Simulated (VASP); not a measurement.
# HfRu in VASP: further runs

The runs below take HfRu through electric field gradients, with PBEsol.

Everything below comes from runs of VASP 6.6.1. Logs are shortened: lines on timing, memory, paths and dates and some standing lists are left out, and cuts for length are marked.

**1. The cell of the first run**

Symmetry: R-3m, No. 166, trigonal system. The conventional cell has a = 4.584 Å, b = 4.584 Å, c = 5.530 Å, α = 90.00°, β = 90.00°, γ = 120.00°. Within 3.6 Å of Hf (site symmetry -3m) lie 8 Ru at 2.77 to 2.80 Å and 6 Hf at 3.23 Å. Within 3.6 Å of Ru (site symmetry -3m) lie 8 Hf at 2.77 to 2.80 Å and 6 Ru at 3.23 Å.

**2. Electric field gradients, PBEsol (equal xy, yz and zx shear strains of -1 %)**

INCAR reads:

```
PREC     = Accurate       # precision mode
ENCUT    = 400            # plane-wave cutoff, eV
EDIFF    = 1E-8           # SCF threshold, eV
ISMEAR   = -1             # smearing method
SIGMA    = 0.08           # smearing width, eV
LREAL    = F              # projectors in reciprocal space
LASPH    = T              # aspherical terms in the spheres
NELM     = 120            # most SCF steps
ALGO     = Normal         # electronic algorithm
ISIF     = 2              # what is computed and relaxed
LWAVE    = F              # write WAVECAR
LCHARG   = F              # write CHGCAR
GGA      = PS             # functional
LEFG     = T            
NBANDS   = 19             # bands
GGA_COMPAT= F
```

KPOINTS reads:

```
regular mesh
0
Gamma
  11 11 11
```

POSCAR reads:

```
HfRu
1.0
    3.2250000000     -0.0161250000     -0.0161250000
   -0.0161250000      3.2250000000     -0.0161250000
   -0.0161250000     -0.0161250000      3.2250000000
Hf Ru
1 1
Direct
    0.0000000000      0.0000000000      0.0000000000
    0.5000000000      0.5000000000      0.5000000000
```

Potentials or basis: VASP PAW PBE potentials, release 64 (Hf_pv, Ru_pv).

Command:

```
cat potpaw_PBE.64/Hf_pv/POTCAR potpaw_PBE.64/Ru_pv/POTCAR > POTCAR
mpirun -np 1 vasp_std > vasp.out
```

OUTCAR:

```text
PREC = Accurate
   ENCUT = 400
   EDIFF = 1E-8
   ISMEAR = -1
   LREAL = F
   LASPH = T
   NELM = 120
   ISIF = 2
   GGA = PS

 ion  position               nearest neighbor table
   1  0.000  0.000  0.000-   2 2.77   2 2.77   2 2.80   2 2.80   2 2.80   2 2.80   2 2.80   2 2.80

   2  0.500  0.500  0.500-   1 2.77   1 2.77   1 2.80   1 2.80   1 2.80   1 2.80   1 2.80   1 2.80

  LATTYP: Found a trigonal (rhomboedric) cell.
 ALAT       =     3.2250806240
 COS(alpha) =    -0.0099745013

  Lattice vectors:

 A1 = (   3.2250000000,  -0.0161250000,  -0.0161250000)
 A2 = (  -0.0161250000,   3.2250000000,  -0.0161250000)
 A3 = (  -0.0161250000,  -0.0161250000,   3.2250000000)

Analysis of symmetry for initial positions (statically):
=====================================================================
 Subroutine PRICEL returns:
 Original cell was already a primitive cell.

 Routine SETGRP: Setting up the symmetry group for a
 trigonal (rhombohedral) supercell.

 Subroutine GETGRP returns: Found 12 space group operations
 (whereof 12 operations were pure point group operations)
 out of a pool of 12 trial point group operations.

The static configuration has the point symmetry D_3d.

Analysis of symmetry for dynamics (positions and initial velocities):
=====================================================================
 Subroutine PRICEL returns:
 Original cell was already a primitive cell.

 Routine SETGRP: Setting up the symmetry group for a
 trigonal (rhombohedral) supercell.

 Subroutine GETGRP returns: Found 12 space group operations
 (whereof 12 operations were pure point group operations)
 out of a pool of 12 trial point group operations.

The dynamic configuration has the point symmetry D_3d.

 Subroutine INISYM returns: Found 12 space group operations
 (whereof 12 operations are pure point group operations),
 and found     1 'primitive' translations

----------------------------------------------------------------------------------------

                                     Primitive cell

  volume of cell :      33.5395

[... 121 lines left out ...]
  volume of cell :       33.54
 maximum number of plane-waves:       623
 NGX is ok and might be reduce to    24
   NGX = 11   NGY = 11   NGZ = 11

 number of electron      24.0000009 magnetization

 Free energy of the ion-electron system (eV)
  ---------------------------------------------------
  ext. energy  EPLUGINS =         0.00000000
  ---------------------------------------------------
  free energy    TOTEN  =       -22.24245193 eV

  energy without entropy =      -22.23214661  energy(sigma->0) =      -22.23729927

 E-fermi :   8.4231     XC(G=0): -12.8933

 val. band max:        8.4131151809   @ k =   0.4545   0.0909   0.0909
 cond. band min:       8.4507811767   @ k =  -0.4545   0.0909   0.0909
 fundamental gap:      0.0376659959
 Fermi energy:         8.4231254680

 k-point     1 :       0.0000    0.0000    0.0000
  band No.  band energies     occupation
      1     -34.0944      2.00000
      2     -34.0769      2.00000
      3     -34.0769      2.00000
      4     -21.9282      2.00000
      5     -21.9228      2.00000
      6     -21.9228      2.00000
[... 505 lines left out ...]
      6     -21.9160      2.00000
[... 11 lines left out ...]
     18      16.5587      0.00000
     19      18.5115      0.00000

 [... further k-points ...]

------------------------ aborting loop because EDIFF is reached ----------------------------------------

  FORCE on cell =-STRESS in cart. coord.  units (eV):
  Direction    XX          YY          ZZ          XY          YZ          ZX
  --------------------------------------------------------------------------------------
  -------------------------------------------------------------------------------------
  Total       -0.9312759     -0.9312759     -0.9312759      0.1667730      0.1667730      0.1667730
  in kB      -44.4869341    -44.4869341    -44.4869341      7.9667239      7.9667239      7.9667239
  external PRESSURE =     -44.4869341 kB  Pullay stress =       0.0000000 kB

 VOLUME and BASIS-vectors are now :
 -----------------------------------------------------------------------------
  energy-cutoff  :      400.00
  volume of cell :       33.54
      direct lattice vectors                 reciprocal lattice vectors
     3.225000000 -0.016125000 -0.016125000     0.310093102  0.001558257  0.001558257
    -0.016125000  3.225000000 -0.016125000     0.001558257  0.310093102  0.001558257
    -0.016125000 -0.016125000  3.225000000     0.001558257  0.001558257  0.310093102

 POSITION                                       TOTAL-FORCE (eV/Angst)
 -----------------------------------------------------------------------------------
      0.00000      0.00000      0.00000        -0.000000      0.000000      0.000000
      1.59637      1.59637      1.59638         0.000000     -0.000000     -0.000000
 -----------------------------------------------------------------------------------
    total drift:                                0.000000     -0.000000     -0.000000

  FREE ENERGIE OF THE ION-ELECTRON SYSTEM (eV)
  ---------------------------------------------------
  free  energy   TOTEN  =       -22.2424519256 eV

  energy  without entropy=      -22.2321466127  energy(sigma->0) =      -22.23729927

 Electric field gradients (V/A^2)
---------------------------------------------------------------------
 ion       V_xx      V_yy      V_zz      V_xy      V_xz      V_yz
---------------------------------------------------------------------
   1       0.000     0.000    -0.000    -0.768    -0.768    -0.768
   2      -0.000     0.000     0.000     3.147     3.147     3.147
---------------------------------------------------------------------

 Electric field gradients after diagonalization (V/A^2)
 (convention: |V_zz| > |V_xx| > |V_yy|)
----------------------------------------------------------------------
 ion       V_xx      V_yy      V_zz     asymmetry (V_yy - V_xx)/ V_zz
----------------------------------------------------------------------
   1       0.768     0.768    -1.535       0.000
   2      -3.147    -3.147     6.295       0.000
----------------------------------------------------------------------

           NMR quadrupolar parameters

 Cq : quadrupolar parameter    Cq=e*Q*V_zz/h
 eta: asymmetry parameters     (V_yy - V_xx)/ V_zz
 Q  : nuclear electric quadrupole moment in mb (millibarn)
----------------------------------------------------------------------
 ion       Cq(MHz)       eta       Q (mb)
----------------------------------------------------------------------
   1      -0.004       0.000       1.000
   2       0.015       0.000       1.000
----------------------------------------------------------------------
```

stdout:

```text
POSCAR found type information on POSCAR HfRu
 POSCAR found :  2 types and       2 ions
 scaLAPACK will be used
 -----------------------------------------------------------------------------
|                                                                             |
|                                                                             |
|     You enforced a specific xc type in the INCAR file but a different       |
|     I HOPE YOU KNOW WHAT YOU ARE DOING!                                     |
|                                                                             |
 -----------------------------------------------------------------------------

 LDA part: xc-table for (Slater+PW92), standard interpolation
 POSCAR, INCAR and KPOINTS ok, starting setup
 FFT: planning ... GRIDC
 FFT: planning ... GRID_SOFT
 FFT: planning ... GRID
 WAVECAR not read
 entering main loop
ion   1

ion   2
```

It took 57 s on 1 thread of Intel Xeon 8481C, shared host; peak memory 0.19 GiB.

What came out:

* Free energy: -22.2425 eV
* Pressure: -4.4 GPa
* Band gap on the k mesh: zero (bands 12 and 13 overlap by 1.29 eV)
* Largest electric field gradient by atom: Hf -1.5; Ru +6.3 V/Å²

Levels at points of the mesh, in eV from the Fermi level:
```
           k point  band 9  band 10  band 11  band 12  band 13  band 14  band 15  band 16
(0.00, 0.00, 0.00)   -4.92    -1.68    -1.52    -1.52     2.17     2.17     5.72     5.72
```

Electric field gradients, principal values (V/Å²):
| atom | least | middle | greatest (by size) |
| --- | --- | --- | --- |
| 1 Hf | 0.768 | 0.768 | -1.535 |
| 2 Ru | -3.147 | -3.147 | 6.295 |

Caveat: the cell differs from its parent crystal (equal xy, yz and zx shear strains of -1 %); the cell stands under tension; without QUAD_EFG the Cq values of the log hold for a quadrupole moment of 1 mb, not for the nuclei; the PAW data sets were made with another functional, which shifts forces and pressure a little; spin-orbit coupling is left out, which moves the levels of the heavy elements.

**3. Electric field gradients, PBEsol (zz strain of +1 %)**

INCAR reads:

```
PREC = Accurate
ENCUT = 400
EDIFF = 1E-8
ISMEAR = -1
SIGMA = 0.08
LREAL = False
LASPH = True
NELM = 120
ALGO = Normal
ISIF = 2
LWAVE = False
LCHARG = False
GGA = PS
LEFG = True
NBANDS = 19
GGA_COMPAT = False
```

KPOINTS reads:

```
Automatic mesh
0
Gamma
  11 11 11
```

POSCAR reads:

```
HfRu
1.0
    3.2250000000      0.0000000000      0.0000000000
    0.0000000000      3.2250000000      0.0000000000
    0.0000000000      0.0000000000      3.2572500000
Hf Ru
1 1
Direct
    0.0000000000      0.0000000000      0.0000000000
    0.5000000000      0.5000000000      0.5000000000
```

Potentials or basis: VASP PAW PBE potentials, release 64 (Hf_pv, Ru_pv).

Command:

```
cat potpaw_PBE.64/Hf_pv/POTCAR potpaw_PBE.64/Ru_pv/POTCAR > POTCAR
mpirun -np 1 vasp_std > vasp.out
```

OUTCAR:

```text
PREC = Accurate
   ENCUT = 400
   EDIFF = 1E-8
   ISMEAR = -1
   LREAL = False
   LASPH = True
   NELM = 120
   ISIF = 2
   GGA = PS

 ion  position               nearest neighbor table
   1  0.000  0.000  0.000-   2 2.80   2 2.80   2 2.80   2 2.80   2 2.80   2 2.80   2 2.80   2 2.80

   2  0.500  0.500  0.500-   1 2.80   1 2.80   1 2.80   1 2.80   1 2.80   1 2.80   1 2.80   1 2.80

  LATTYP: Found a simple tetragonal cell.
 ALAT       =     3.2250000000
 C/A-ratio  =     1.0100000000

  Lattice vectors:

 A1 = (   3.2250000000,   0.0000000000,   0.0000000000)
 A2 = (   0.0000000000,   3.2250000000,   0.0000000000)
 A3 = (   0.0000000000,   0.0000000000,   3.2572500000)

Analysis of symmetry for initial positions (statically):
=====================================================================
 Subroutine PRICEL returns:
 Original cell was already a primitive cell.

 Routine SETGRP: Setting up the symmetry group for a
 simple tetragonal supercell.

 Subroutine GETGRP returns: Found 16 space group operations
 (whereof 16 operations were pure point group operations)
 out of a pool of 16 trial point group operations.

The static configuration has the point symmetry D_4h.

Analysis of symmetry for dynamics (positions and initial velocities):
=====================================================================
 Subroutine PRICEL returns:
 Original cell was already a primitive cell.

 Routine SETGRP: Setting up the symmetry group for a
 simple tetragonal supercell.

 Subroutine GETGRP returns: Found 16 space group operations
 (whereof 16 operations were pure point group operations)
[... 158 lines left out ...]
  band No.  band energies     occupation
      1     -34.1974      2.00000
      2     -34.1798      2.00000
      3     -34.1798      2.00000
      4     -22.0782      2.00000
      5     -22.0673      2.00000
      6     -22.0673      2.00000
[... 505 lines left out ...]
      6     -22.0628      2.00000
[... 11 lines left out ...]
     18      15.7626      0.00000
     19      18.7007      0.00000

 [... further k-points ...]

------------------------ aborting loop because EDIFF is reached ----------------------------------------

  FORCE on cell =-STRESS in cart. coord.  units (eV):
  Direction    XX          YY          ZZ          XY          YZ          ZX
  --------------------------------------------------------------------------------------
  -------------------------------------------------------------------------------------
  Total       -1.1724324     -1.1724324     -1.7188545      0.0000000      0.0000000     -0.0000000
  in kB      -55.4482541    -55.4482541    -81.2903823      0.0000000      0.0000000     -0.0000000
  external PRESSURE =     -64.0622968 kB  Pullay stress =       0.0000000 kB

 VOLUME and BASIS-vectors are now :
 -----------------------------------------------------------------------------
  energy-cutoff  :      400.00
  volume of cell :       33.88
      direct lattice vectors                 reciprocal lattice vectors
     3.225000000  0.000000000  0.000000000     0.310077519  0.000000000  0.000000000
     0.000000000  3.225000000  0.000000000     0.000000000  0.310077519  0.000000000
     0.000000000  0.000000000  3.257250000     0.000000000  0.000000000  0.307007445

 POSITION                                       TOTAL-FORCE (eV/Angst)
 -----------------------------------------------------------------------------------
      0.00000      0.00000      0.00000         0.000000      0.000000      0.000000
      1.61250      1.61250      1.62862         0.000000      0.000000      0.000000
 -----------------------------------------------------------------------------------
    total drift:                                0.000000      0.000000     -0.000000

  FREE ENERGIE OF THE ION-ELECTRON SYSTEM (eV)
  ---------------------------------------------------
  free  energy   TOTEN  =       -22.2325388878 eV

  energy  without entropy=      -22.2224338977  energy(sigma->0) =      -22.22748639

 Electric field gradients (V/A^2)
---------------------------------------------------------------------
 ion       V_xx      V_yy      V_zz      V_xy      V_xz      V_yz
---------------------------------------------------------------------
   1       0.506     0.506    -1.012    -0.000    -0.000    -0.000
   2      -5.540    -5.540    11.080     0.000     0.000     0.000
---------------------------------------------------------------------

 Electric field gradients after diagonalization (V/A^2)
 (convention: |V_zz| > |V_xx| > |V_yy|)
----------------------------------------------------------------------
 ion       V_xx      V_yy      V_zz     asymmetry (V_yy - V_xx)/ V_zz
----------------------------------------------------------------------
   1       0.506     0.506    -1.012       0.000
   2      -5.540    -5.540    11.080       0.000
----------------------------------------------------------------------

           NMR quadrupolar parameters

 Cq : quadrupolar parameter    Cq=e*Q*V_zz/h
 eta: asymmetry parameters     (V_yy - V_xx)/ V_zz
 Q  : nuclear electric quadrupole moment in mb (millibarn)
----------------------------------------------------------------------
 ion       Cq(MHz)       eta       Q (mb)
----------------------------------------------------------------------
   1      -0.002       0.000       1.000
   2       0.027       0.000       1.000
----------------------------------------------------------------------
```

It took 46 s on 1 thread of Intel Xeon 8481C, shared host; peak memory 0.18 GiB.

Results:

- Free energy: -22.2325 eV
- Pressure: -6.4 GPa
- Band gap on the k mesh: zero (bands 12 and 13 overlap by 1.32 eV)
- Largest electric field gradient by atom: Hf -1.0; Ru +11.1 V/Å²

Electric field gradients, principal values (V/Å²):
```csv
atom,least,middle,greatest (by size)
1 Hf,0.506,0.506,-1.012
2 Ru,-5.540,-5.540,11.080
```

Caveat: the cell differs from its parent crystal (zz strain of +1 %); the cell stands under tension; without QUAD_EFG the Cq values of the log hold for a quadrupole moment of 1 mb, not for the nuclei; the PAW data sets were made with another functional, which shifts forces and pressure a little; spin-orbit coupling is left out, which moves the levels of the heavy elements.

The gap in the log of VASP goes by the Fermi energy; the results here count the filled bands.